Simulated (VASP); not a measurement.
# Be4FeGe (F-43m) in VASP: notebook

Runs on Be4FeGe. Level: r2SCAN. Tasks: relaxation of the atoms.

All numbers are computed with VASP 6.6.1; they aren't measurements. Logs are shortened: lines on timing, memory, paths and dates and some standing lists are left out, and cuts for length are marked.

### 1 The cell of the first run

The structure is cubic, space group F-43m (No. 216). Conventional cell: a = 6.050 Å, b = 6.050 Å, c = 6.050 Å, α = 90.00°, β = 90.00°, γ = 90.00°. Be (site symmetry 3m) has 6 Be at 2.12 to 2.16 Å and 3 Fe at 2.51 Å and 3 Ge at 2.51 Å within 2.8 Å. Fe (site symmetry -43m) has 12 Be at 2.51 Å and 4 Ge at 2.62 Å within 3.3 Å. Ge (site symmetry -43m) has 12 Be at 2.51 Å and 4 Fe at 2.62 Å within 3.3 Å.

### 2 Relaxation of the atoms, r2SCAN (9.23 Å³/atom)

File POSCAR:

```
Be4FeGe
1.0
    0.0000000000      3.0250238651      3.0250238651
    3.0250238651      0.0000000000      3.0250238651
    3.0250238651      3.0250238651      0.0000000000
Be Fe Ge
4 1 1
Direct
    0.3761346499      0.3761346499      0.3761346499
    0.8715960502      0.3761346499      0.3761346499
    0.3761346499      0.3761346499      0.8715960502
    0.3761346499      0.8715960502      0.3761346499
    0.7500000000      0.7500000000      0.7500000000
    0.0000000000      0.0000000000      0.0000000000
```

File INCAR.step1:

```
  PREC = Accurate
  ENCUT = 580
  ISMEAR = 0
  SIGMA = 0.1
  LREAL = F
  LASPH = T
  NELM = 120
  GGA = PE
  ALGO = Normal
  EDIFF = 1E-5
  LWAVE = T
  LCHARG = F
  GGA_COMPAT = F
  IBRION = 2
  EDIFFG = -0.01
  NELMIN = 4
  NSW = 100
```

File INCAR.step2:

```
  PREC = Accurate
  ENCUT = 580
  EDIFF = 1E-7
  ISMEAR = 0
  SIGMA = 0.1
  LREAL = F
  LASPH = T
  NELM = 120
  ALGO = Normal
  ISIF = 2
  LWAVE = F
  LCHARG = F
  METAGGA = R2SCAN
  LMIXTAU = T
  IBRION = 2
  NSW = 50
  EDIFFG = -0.01
  ISTART = 1
  GGA_COMPAT = F
  NELMIN = 4
```

File KPOINTS:

```
Automatic mesh
0
Gamma
  10 10 10
```

Potentials or basis: VASP PAW PBE potentials, release 64 (Be, Fe, Ge_d).

Started as:

```bash
$ cat potpaw_PBE.64/Be/POTCAR potpaw_PBE.64/Fe/POTCAR potpaw_PBE.64/Ge_d/POTCAR > POTCAR
$ cp INCAR.step1 INCAR
$ mpirun -np 1 vasp_std > vasp.out
$ cp INCAR.step2 INCAR
$ mpirun -np 1 vasp_std > vasp.out
```

OUTCAR:

```text
PREC = Accurate
   ENCUT = 580
   EDIFF = 1E-7
   ISMEAR = 0
   LREAL = F
   LASPH = T
   NELM = 120
   ISIF = 2
   METAGGA = R2SCAN
   IBRION = 2
   NSW = 50
   EDIFFG = -0.01
   ISTART = 1
   NELMIN = 4

 ion  position               nearest neighbor table
   1  0.376  0.376  0.376-   2 2.12   3 2.12   4 2.12   3 2.16   4 2.16   2 2.16   5 2.51   5 2.51
                             5 2.51   6 2.51   6 2.51   6 2.51
   2  0.872  0.376  0.376-   1 2.12   3 2.12   4 2.12   1 2.16   3 2.16   4 2.16   5 2.51   5 2.51
                             5 2.51   6 2.51   6 2.51   6 2.51
   3  0.376  0.376  0.872-   1 2.12   2 2.12   4 2.12   1 2.16   4 2.16   2 2.16   5 2.51   5 2.51
                             5 2.51   6 2.51   6 2.51   6 2.51
   4  0.376  0.872  0.376-   1 2.12   2 2.12   3 2.12   3 2.16   1 2.16   2 2.16   5 2.51   5 2.51
                             5 2.51   6 2.51   6 2.51   6 2.51
   5  0.750  0.750  0.750-   3 2.51   3 2.51   2 2.51   4 2.51   2 2.51   4 2.51   1 2.51   1 2.51
                             1 2.51   2 2.51   3 2.51   4 2.51   6 2.62   6 2.62   6 2.62   6 2.62
   6  0.000  0.000  0.000-   2 2.51   3 2.51   4 2.51   1 2.51   1 2.51   1 2.51   2 2.51   2 2.51
                             3 2.51   4 2.51   3 2.51   4 2.51   5 2.62   5 2.62   5 2.62   5 2.62

  LATTYP: Found a face centered cubic cell.
 ALAT       =     6.0500477302

  Lattice vectors:

 A1 = (   0.0000000000,   3.0250238651,   3.0250238651)
 A2 = (   3.0250238651,   0.0000000000,   3.0250238651)
 A3 = (   3.0250238651,   3.0250238651,   0.0000000000)

Analysis of symmetry for initial positions (statically):
=====================================================================
 Subroutine PRICEL returns:
 Original cell was already a primitive cell.

 Routine SETGRP: Setting up the symmetry group for a
 face centered cubic supercell.

 Subroutine GETGRP returns: Found 24 space group operations
 (whereof 24 operations were pure point group operations)
 out of a pool of 48 trial point group operations.

The static configuration has the point symmetry T_d .

Analysis of symmetry for dynamics (positions and initial velocities):
=====================================================================
 Subroutine PRICEL returns:
 Original cell was already a primitive cell.

 Routine SETGRP: Setting up the symmetry group for a
 face centered cubic supercell.

 Subroutine GETGRP returns: Found 24 space group operations
 (whereof 24 operations were pure point group operations)
 out of a pool of 48 trial point group operations.

[... 115 lines left out ...]
   ISYM   =      2    0-nonsym 1-usesym 2-fastsym
   POTIM  = 0.5000    time-step for ionic-motion
   TEBEG  =    0.0;   TEEND  =   0.0 temperature during run
   PSTRESS=    0.0 pullay stress
   NELECT =      30.0000    total number of electrons
   NUPDOWN=      -1.0000    fix difference up-down
   EMIN   =  10.00;   EMAX   =-10.00  energy-range for DOS
   EFERMI =   0.00;   METHOD = LEGACY
   ISMEAR =     0;   SIGMA  =   0.10  broadening in eV -4-tet -1-fermi 0-gaus
   EFERMI_NEDOS =   21; number of points for ismear=-14 and -15
   IALGO  =     38    algorithm
   IMIX   =      4    mixing-type and parameters
     AMIX     =   0.40;   BMIX     =  1.00
     AMIX_MAG =   1.60;   BMIX_MAG =  1.00
  volume/ion in A,a.u.               =       9.23        62.27
  Fermi-wavevector in a.u.,A,eV,Ry     =   1.334678  2.522175 24.236941  1.781365
  Thomas-Fermi vector in A             =   2.463441
   LORBIT       =      0    0 simple, 1 ext, 2 COOP (PROOUT), +10 PAW based schemes
   METAGGA = R2SCAN    functional components
   LHFCALC =     F    Hartree Fock is set to
   AEXX    =    0.0000 exact exchange contribution
   IVDW    =     0    specifies the selected vdW correction
   LEPSILON=     F    determine dielectric tensor
   LRPA    =     F    only Hartree local field effects (RPA)
 conjugate gradient relaxation of ions
 non-spin polarized calculation
 Gauss-broadening in eV      SIGMA  =   0.10
  energy-cutoff  :      580.00
  volume of cell :       55.36
 maximum number of plane-waves:      1807
 NGX is ok and might be reduce to    36
   NGX = 17   NGY = 17   NGZ = 17

 number of electron      30.0000001 magnetization

 Free energy of the ion-electron system (eV)
  ---------------------------------------------------
  ext. energy  EPLUGINS =         0.00000000
  ---------------------------------------------------
  free energy    TOTEN  =       -45.42314250 eV

  energy without entropy =      -45.41851548  energy(sigma->0) =      -45.42082899

 E-fermi :   7.3796     XC(G=0): -12.8064

 val. band max:        7.3783875111   @ k =  -0.1000   0.1000   0.0000
 cond. band min:       7.3882069684   @ k =   0.0000   0.0000   0.0000
 fundamental gap:      0.0098194573
 Fermi energy:         7.3795531916

 k-point     1 :       0.0000    0.0000    0.0000
  band No.  band energies     occupation
      1     -18.2596      2.00000
      2     -18.2596      2.00000
      3     -18.2596      2.00000
      4     -18.2593      2.00000
      5     -18.2593      2.00000
      6      -5.7649      2.00000
[... 505 lines left out ...]
      6      -4.1127      2.00000
[... 11 lines left out ...]
     18      11.6173      0.00000
     19      12.8557      0.00000

 [... further k-points ...]

------------------------ aborting loop because EDIFF is reached ----------------------------------------

  FORCE on cell =-STRESS in cart. coord.  units (eV):
  Direction    XX          YY          ZZ          XY          YZ          ZX
  --------------------------------------------------------------------------------------
  -------------------------------------------------------------------------------------
  Total       -2.7585443     -2.7585443     -2.7585443      0.0000000      0.0000000      0.0000000
  in kB      -79.8314717    -79.8314717    -79.8314717      0.0000000      0.0000000      0.0000000
  external PRESSURE =     -79.8314717 kB  Pullay stress =       0.0000000 kB

 VOLUME and BASIS-vectors are now :
 -----------------------------------------------------------------------------
  energy-cutoff  :      580.00
  volume of cell :       55.36
      direct lattice vectors                 reciprocal lattice vectors
     0.000000000  3.025023865  3.025023865    -0.165287952  0.165287952  0.165287952
     3.025023865  0.000000000  3.025023865     0.165287952 -0.165287952  0.165287952
     3.025023865  3.025023865  0.000000000     0.165287952  0.165287952 -0.165287952

 POSITION                                       TOTAL-FORCE (eV/Angst)
 -----------------------------------------------------------------------------------
      2.27563      2.27563      2.27563         0.003097      0.003097      0.003097
      2.27563      3.77442      3.77442         0.003097     -0.003097     -0.003097
      3.77442      3.77442      2.27563        -0.003097     -0.003097      0.003097
      3.77442      2.27563      3.77442        -0.003097      0.003097     -0.003097
      4.53754      4.53754      4.53754        -0.000000     -0.000000     -0.000000
      0.00000      0.00000      0.00000        -0.000000     -0.000000     -0.000000
 -----------------------------------------------------------------------------------
    total drift:                               -0.000000     -0.000000     -0.000001

  FREE ENERGIE OF THE ION-ELECTRON SYSTEM (eV)
  ---------------------------------------------------
  free  energy   TOTEN  =       -45.4231425012 eV

  energy  without entropy=      -45.4185154796  energy(sigma->0) =      -45.42082899

 reached required accuracy - stopping structural energy minimisation
```

OUTCAR.step1:

```text
PREC = Accurate
   ENCUT = 580
   ISMEAR = 0
   LREAL = F
   LASPH = T
   NELM = 120
[... 775 lines left out ...]
      3.77442      2.27563      3.77442        -0.002710      0.002710     -0.002710
      4.53754      4.53754      4.53754         0.000000      0.000000      0.000000
      0.00000      0.00000      0.00000         0.000000      0.000000      0.000000
 -----------------------------------------------------------------------------------
    total drift:                               -0.000000     -0.000000     -0.000000

  FREE ENERGIE OF THE ION-ELECTRON SYSTEM (eV)
  ---------------------------------------------------
  free  energy   TOTEN  =       -28.2468006911 eV

  energy  without entropy=      -28.2402844914  energy(sigma->0) =      -28.24354259

 reached required accuracy - stopping structural energy minimisation
```

Wall time 2.2 min (1 thread of Intel Xeon 6975P-C (Granite Rapids), shared host); peak memory 0.26 GiB.

What came out:

```yaml
Free_energy: -45.4231 eV
Pressure_after_relaxing: -8.0 GPa
Largest_force_after_relaxing: 0.005 eV/Å
Band_gap_on_the_k_mesh: zero (bands 15 and 16 overlap by 0.04 eV)
```

Forces in eV/Å, atoms in the order of the input:
```
Be   0.003  0.003  0.003
Be   0.003 -0.003 -0.003
Be  -0.003 -0.003  0.003
Be  -0.003  0.003 -0.003
Fe   0.000  0.000  0.000
Ge   0.000  0.000  0.000
```

Final structure:
```
Be Fe Ge
1.0
     0.00000    3.02502    3.02502
     3.02502    0.00000    3.02502
     3.02502    3.02502    0.00000
Be Fe Ge
4 1 1
Direct
  0.37613 0.37613 0.37613
  0.87160 0.37613 0.37613
  0.37613 0.37613 0.87160
  0.37613 0.87160 0.37613
  0.75000 0.75000 0.75000
  0.00000 0.00000 0.00000
```

Caveat: the relaxation stopped at its first step, so nothing moved; the PAW data sets were made with another functional, which shifts forces and pressure a little; the run has no spin polarisation.

(Continued in part 2 of 2.)

The gap in the log of VASP goes by the Fermi energy; the results here count the filled bands.